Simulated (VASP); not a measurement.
# SrCuSi (P-6m2) in VASP: notebook, part 2 of 2

VASP 6.6.1. Earlier steps stand in the parts before.

### 4 Single point, PBEsol (strain along c alone, the other axes held: +4.5 %)

Contents of INCAR:

```
PREC = Accurate ; ENCUT = 520
EDIFF = 1E-6 ; ISMEAR = 0
SIGMA = 0.1 ; LREAL = F
LASPH = T ; NELM = 100
ALGO = Fast ; ISIF = 2
LWAVE = F ; LCHARG = T
GGA = PS ; LELF = T
LVHAR = T ; NBANDS = 20
```

Contents of KPOINTS:

```
Automatic mesh
0
Gamma
  12 12 10
```

Contents of POSCAR:

```
SrCuSi
1.0
    4.0535267422      0.0000000000      0.0000000000
   -2.0267633711      3.5104571336      0.0000000000
    0.0000000000      0.0000000000      4.8266140822
Sr Si Cu
1 1 1
Direct
    0.0000000000      0.0000000000      0.0000000000
    0.6666666667      0.3333333333      0.5000000000
    0.3333333333      0.6666666667      0.5000000000
```

Potentials or basis: VASP PAW PBE potentials, release 64 (Sr_sv, Si, Cu).

Command:

```sh
$ cat potpaw_PBE.64/Sr_sv/POTCAR potpaw_PBE.64/Si/POTCAR potpaw_PBE.64/Cu/POTCAR > POTCAR
$ mpirun -np 1 vasp_std > vasp.out
```

OUTCAR:

```text
PREC = Accurate
   ENCUT = 520
   EDIFF = 1E-6
   ISMEAR = 0
   LREAL = F
   LASPH = T
   NELM = 100
   ISIF = 2
   GGA = PS

 ion  position               nearest neighbor table
   1  0.000  0.000  0.000-   2 3.36   3 3.36   2 3.36   3 3.36   3 3.36   3 3.36   2 3.36   2 3.36
                             2 3.36   2 3.36   3 3.36   3 3.36
   2  0.667  0.333  0.500-   3 2.34   3 2.34   3 2.34   1 3.36   1 3.36   1 3.36   1 3.36   1 3.36
                             1 3.36
   3  0.333  0.667  0.500-   2 2.34   2 2.34   2 2.34   1 3.36   1 3.36   1 3.36   1 3.36   1 3.36
                             1 3.36

  LATTYP: Found a hexagonal cell.
 ALAT       =     4.0535267422
 C/A-ratio  =     1.1907196842

  Lattice vectors:

 A1 = (   4.0535267422,   0.0000000000,   0.0000000000)
 A2 = (  -2.0267633711,   3.5104571336,   0.0000000000)
 A3 = (   0.0000000000,   0.0000000000,   4.8266140822)

Analysis of symmetry for initial positions (statically):
=====================================================================
 Subroutine PRICEL returns:
 Original cell was already a primitive cell.

 Routine SETGRP: Setting up the symmetry group for a
 hexagonal supercell.

 Subroutine GETGRP returns: Found 12 space group operations
 (whereof 12 operations were pure point group operations)
 out of a pool of 24 trial point group operations.

The static configuration has the point symmetry D_3h.

Analysis of symmetry for dynamics (positions and initial velocities):
=====================================================================
 Subroutine PRICEL returns:
 Original cell was already a primitive cell.

 Routine SETGRP: Setting up the symmetry group for a
 hexagonal supercell.

 Subroutine GETGRP returns: Found 12 space group operations
 (whereof 12 operations were pure point group operations)
 out of a pool of 24 trial point group operations.

The dynamic configuration has the point symmetry D_3h.

 Subroutine INISYM returns: Found 12 space group operations
 (whereof 12 operations are pure point group operations),
 and found     1 'primitive' translations

----------------------------------------------------------------------------------------

                                     Primitive cell

  volume of cell :      68.6814

  direct lattice vectors                    reciprocal lattice vectors
     4.053526742  0.000000000  0.000000000     0.246698755  0.142431593  0.000000000
    -2.026763371  3.510457134  0.000000000     0.000000000  0.284863185  0.000000000
     0.000000000  0.000000000  4.826614082     0.000000000  0.000000000  0.207184578

  length of vectors
     4.053526742  4.053526742  4.826614082     0.284863185  0.284863185  0.207184578

  position of ions in fractional coordinates (direct lattice)
     0.000000000  0.000000000  0.000000000
     0.666666667  0.333333333  0.500000000
     0.333333333  0.666666667  0.500000000

  ion indices of the primitive-cell ions
   primitive index   ion index
                 1           1
                 2           2
                 3           3

----------------------------------------------------------------------------------------

 KPOINTS: Automatic mesh

Automatic generation of k-mesh.
 Grid dimensions read from file:
 generate k-points for:   12   12   10

 Generating k-lattice:

  Cartesian coordinates                     Fractional coordinates (reciprocal lattice)
     0.020558230  0.011869299  0.000000000     0.083333333 -0.000000000  0.000000000
     0.000000000  0.023738599  0.000000000     0.000000000  0.083333333  0.000000000
     0.000000000  0.000000000  0.020718458     0.000000000  0.000000000  0.100000000

  Length of vectors
     0.023738599  0.023738599  0.020718458

  Shift w.r.t. Gamma in fractional coordinates (k-lattice)
     0.000000000  0.000000000  0.000000000

 Subroutine IBZKPT returns following result:
 ===========================================

 Found    114 irreducible k-points:

 Following reciprocal coordinates:
            Coordinates               Weight
  0.000000  0.000000  0.000000      1.000000
  0.083333  0.000000  0.000000      6.000000
  0.166667  0.000000  0.000000      6.000000
  0.250000  0.000000  0.000000      6.000000
  0.333333  0.000000  0.000000      6.000000
  0.416667  0.000000  0.000000      6.000000
[... 16 lines left out ...]
  0.250000  0.000000  0.100000     12.000000
  0.333333  0.000000  0.100000     12.000000
 [... further k-points ...]
   k-points           NKPTS =    114   k-points in BZ     NKDIM =    114   number of bands    NBANDS=     20
   number of dos      NEDOS =    301   number of ions     NIONS =      3
   total plane-waves  NPLWV =  32400
   dimension x,y,z NGX =    30 NGY =   30 NGZ =   36
   dimension x,y,z NGXF=    60 NGYF=   60 NGZF=   72
   ions per type =               1   1   1
   NGX,Y,Z   is equivalent  to a cutoff of  12.30, 12.30, 12.40 a.u.
   NGXF,Y,Z  is equivalent  to a cutoff of  24.61, 24.61, 24.80 a.u.
 SYSTEM =  unknown system
   PREC   = accura    normal or accurate (medium, high low for compatibility)
   ISTART =      0    job   : 0-new  1-cont  2-samecut
   ICHARG =      2    charge: 1-file 2-atom 10-const
   ISPIN  =      1    spin polarized calculation?
   LNONCOLLINEAR =      F non collinear calculations
   LSORBIT =      F    spin-orbit coupling
   LASPH  =      T    aspherical Exc in radial PAW
   ENCUT  =  520.0 eV  38.22 Ry    6.18 a.u.   7.54  7.54  8.97*2*pi/ulx,y,z
   NELM   =    100;   NELMIN=  2; NELMDL= -5     # of ELM steps
   EDIFF  = 0.1E-05   stopping-criterion for ELM
   LREAL  =      F    real-space projection
   EDIFFG = 0.1E-04   stopping-criterion for IOM
   NSW    =      0    number of steps for IOM
   IBRION =     -1    ionic relax: 0-MD 1-quasi-New 2-CG
   NFREE  =      0    steps in history (QN), initial steepest desc. (CG)
   ISIF   =      2    stress and relaxation
   ISYM   =      2    0-nonsym 1-usesym 2-fastsym
   POTIM  = 0.5000    time-step for ionic-motion
   TEBEG  =    0.0;   TEEND  =   0.0 temperature during run
   PSTRESS=    0.0 pullay stress
   NELECT =      25.0000    total number of electrons
   NUPDOWN=      -1.0000    fix difference up-down
   EMIN   =  10.00;   EMAX   =-10.00  energy-range for DOS
   EFERMI =   0.00;   METHOD = LEGACY
   ISMEAR =     0;   SIGMA  =   0.10  broadening in eV -4-tet -1-fermi 0-gaus
   EFERMI_NEDOS =   21; number of points for ismear=-14 and -15
   IALGO  =     68    algorithm
   IMIX   =      4    mixing-type and parameters
     AMIX     =   0.40;   BMIX     =  1.00
     AMIX_MAG =   1.60;   BMIX_MAG =  1.00
  volume/ion in A,a.u.               =      22.89       154.50
  Fermi-wavevector in a.u.,A,eV,Ry     =   1.168894  2.208889 18.589814  1.366313
  Thomas-Fermi vector in A             =   2.305374
   LORBIT       =      0    0 simple, 1 ext, 2 COOP (PROOUT), +10 PAW based schemes
   GGA     = PS    functional components
   LHFCALC =     F    Hartree Fock is set to
   AEXX    =    0.0000 exact exchange contribution
   IVDW    =     0    specifies the selected vdW correction
   LEPSILON=     F    determine dielectric tensor
   LRPA    =     F    only Hartree local field effects (RPA)
 non-spin polarized calculation
 RMM-DIIS sequential band-by-band and
 Gauss-broadening in eV      SIGMA  =   0.10
  energy-cutoff  :      520.00
  volume of cell :       68.68
 maximum number of plane-waves:      1870
   NGX = 15   NGY = 15   NGZ = 17

 number of electron      25.0000021 magnetization

 Free energy of the ion-electron system (eV)
  ---------------------------------------------------
  ext. energy  EPLUGINS =         0.00000000
  ---------------------------------------------------
  free energy    TOTEN  =       -12.89903501 eV

  energy without entropy =      -12.89117340  energy(sigma->0) =      -12.89510421

 E-fermi :   4.0107     XC(G=0):  -9.7641

 val. band max:        4.0021278268   @ k =   0.3333   0.0000   0.4000
 cond. band min:       4.0167459631   @ k =   0.2500   0.0833   0.3000
 fundamental gap:      0.0146181363
 Fermi energy:         4.0107122312

 k-point     1 :       0.0000    0.0000    0.0000
  band No.  band energies     occupation
      1     -30.9522      2.00000
      2     -12.9580      2.00000
      3     -12.9267      2.00000
      4     -12.9267      2.00000
      5      -4.7124      2.00000
      6       0.3129      2.00000
[... 12 lines left out ...]
     19       9.1319      0.00000
     20       9.9257      0.00000
[... 507 lines left out ...]
 k-point    24 :       0.3333    0.0000    0.1000
  band No.  band energies     occupation
      1     -30.9363      2.00000
      2     -13.1534      2.00000
      3     -12.9768      2.00000
      4     -12.9239      2.00000
      5      -3.5755      2.00000
      6      -0.0541      2.00000
[... 12 lines left out ...]
     19       9.7230      0.00000
     20      11.3096      0.00000

 [... further k-points ...]
[... 5 lines left out ...]
  --------------------------------------------------------------------------------------
  -------------------------------------------------------------------------------------
  Total       -0.4110529     -0.4110529     -1.6320712     -0.0000000      0.0000000      0.0000000
  in kB       -9.5889048     -9.5889048    -38.0724123     -0.0000000      0.0000000      0.0000000
  external PRESSURE =     -19.0834073 kB  Pullay stress =       0.0000000 kB

 VOLUME and BASIS-vectors are now :
 -----------------------------------------------------------------------------
  energy-cutoff  :      520.00
  volume of cell :       68.68
      direct lattice vectors                 reciprocal lattice vectors
     4.053526742  0.000000000  0.000000000     0.246698755  0.142431593  0.000000000
    -2.026763371  3.510457134  0.000000000     0.000000000  0.284863185  0.000000000
     0.000000000  0.000000000  4.826614082     0.000000000  0.000000000  0.207184578

 POSITION                                       TOTAL-FORCE (eV/Angst)
 -----------------------------------------------------------------------------------
      0.00000      0.00000      0.00000        -0.000000      0.000000      0.000000
      2.02676      1.17015      2.41331         0.000000      0.000000      0.000000
     -0.00000      2.34030      2.41331         0.000000     -0.000000      0.000000
 -----------------------------------------------------------------------------------
    total drift:                                0.000002     -0.000001     -0.000000

  FREE ENERGIE OF THE ION-ELECTRON SYSTEM (eV)
  ---------------------------------------------------
  free  energy   TOTEN  =       -12.8990350150 eV

  energy  without entropy=      -12.8911734008  energy(sigma->0) =      -12.89510421
```

It took 1.9 min on 1 thread of Intel Xeon 6975P-C (Granite Rapids), shared host; peak memory 0.31 GiB.

Results:

```
Free energy            : -12.8990 eV
Pressure               : -1.9 GPa
Band gap on the k mesh : zero (an odd number of electrons rules out a gap without spin polarisation)
```

Stress tensor (GPa, compression positive):
```
-0.96  0.00  0.00
 0.00 -0.96  0.00
 0.00  0.00 -3.81
```

Caveat: the cell differs from its parent crystal (strain along c alone, the other axes held: +4.5 %); the PAW data sets were made with another functional, which shifts forces and pressure a little.

### 5 Overview

```csv
cell,gap on the mesh (eV),pressure (GPa)
"a = 4.054, b = 4.054, c = 4.688 Å, angles 90.0, 90.0, 120.0°, 3 atoms",none,-0.4
"a = 4.054, b = 4.054, c = 4.757 Å, angles 90.0, 90.0, 120.0°, 3 atoms",none,-1.2
"a = 4.054, b = 4.054, c = 4.827 Å, angles 90.0, 90.0, 120.0°, 3 atoms",none,-1.9
```

Alike in all rows: task single point; level PBEsol; potentials or basis VASP PAW PBE potentials, release 64 (Sr_sv, Si, Cu); no spin polarisation; k mesh 12 × 12 × 10; cutoff (eV) 520; smearing gaussian 0.1 eV.

Caveats: the PAW data sets were made with another functional, which shifts forces and pressure a little.

Absolute energies hang on the potentials; compare differences alone.

The gap in the log of VASP goes by the Fermi energy; the results here count the filled bands.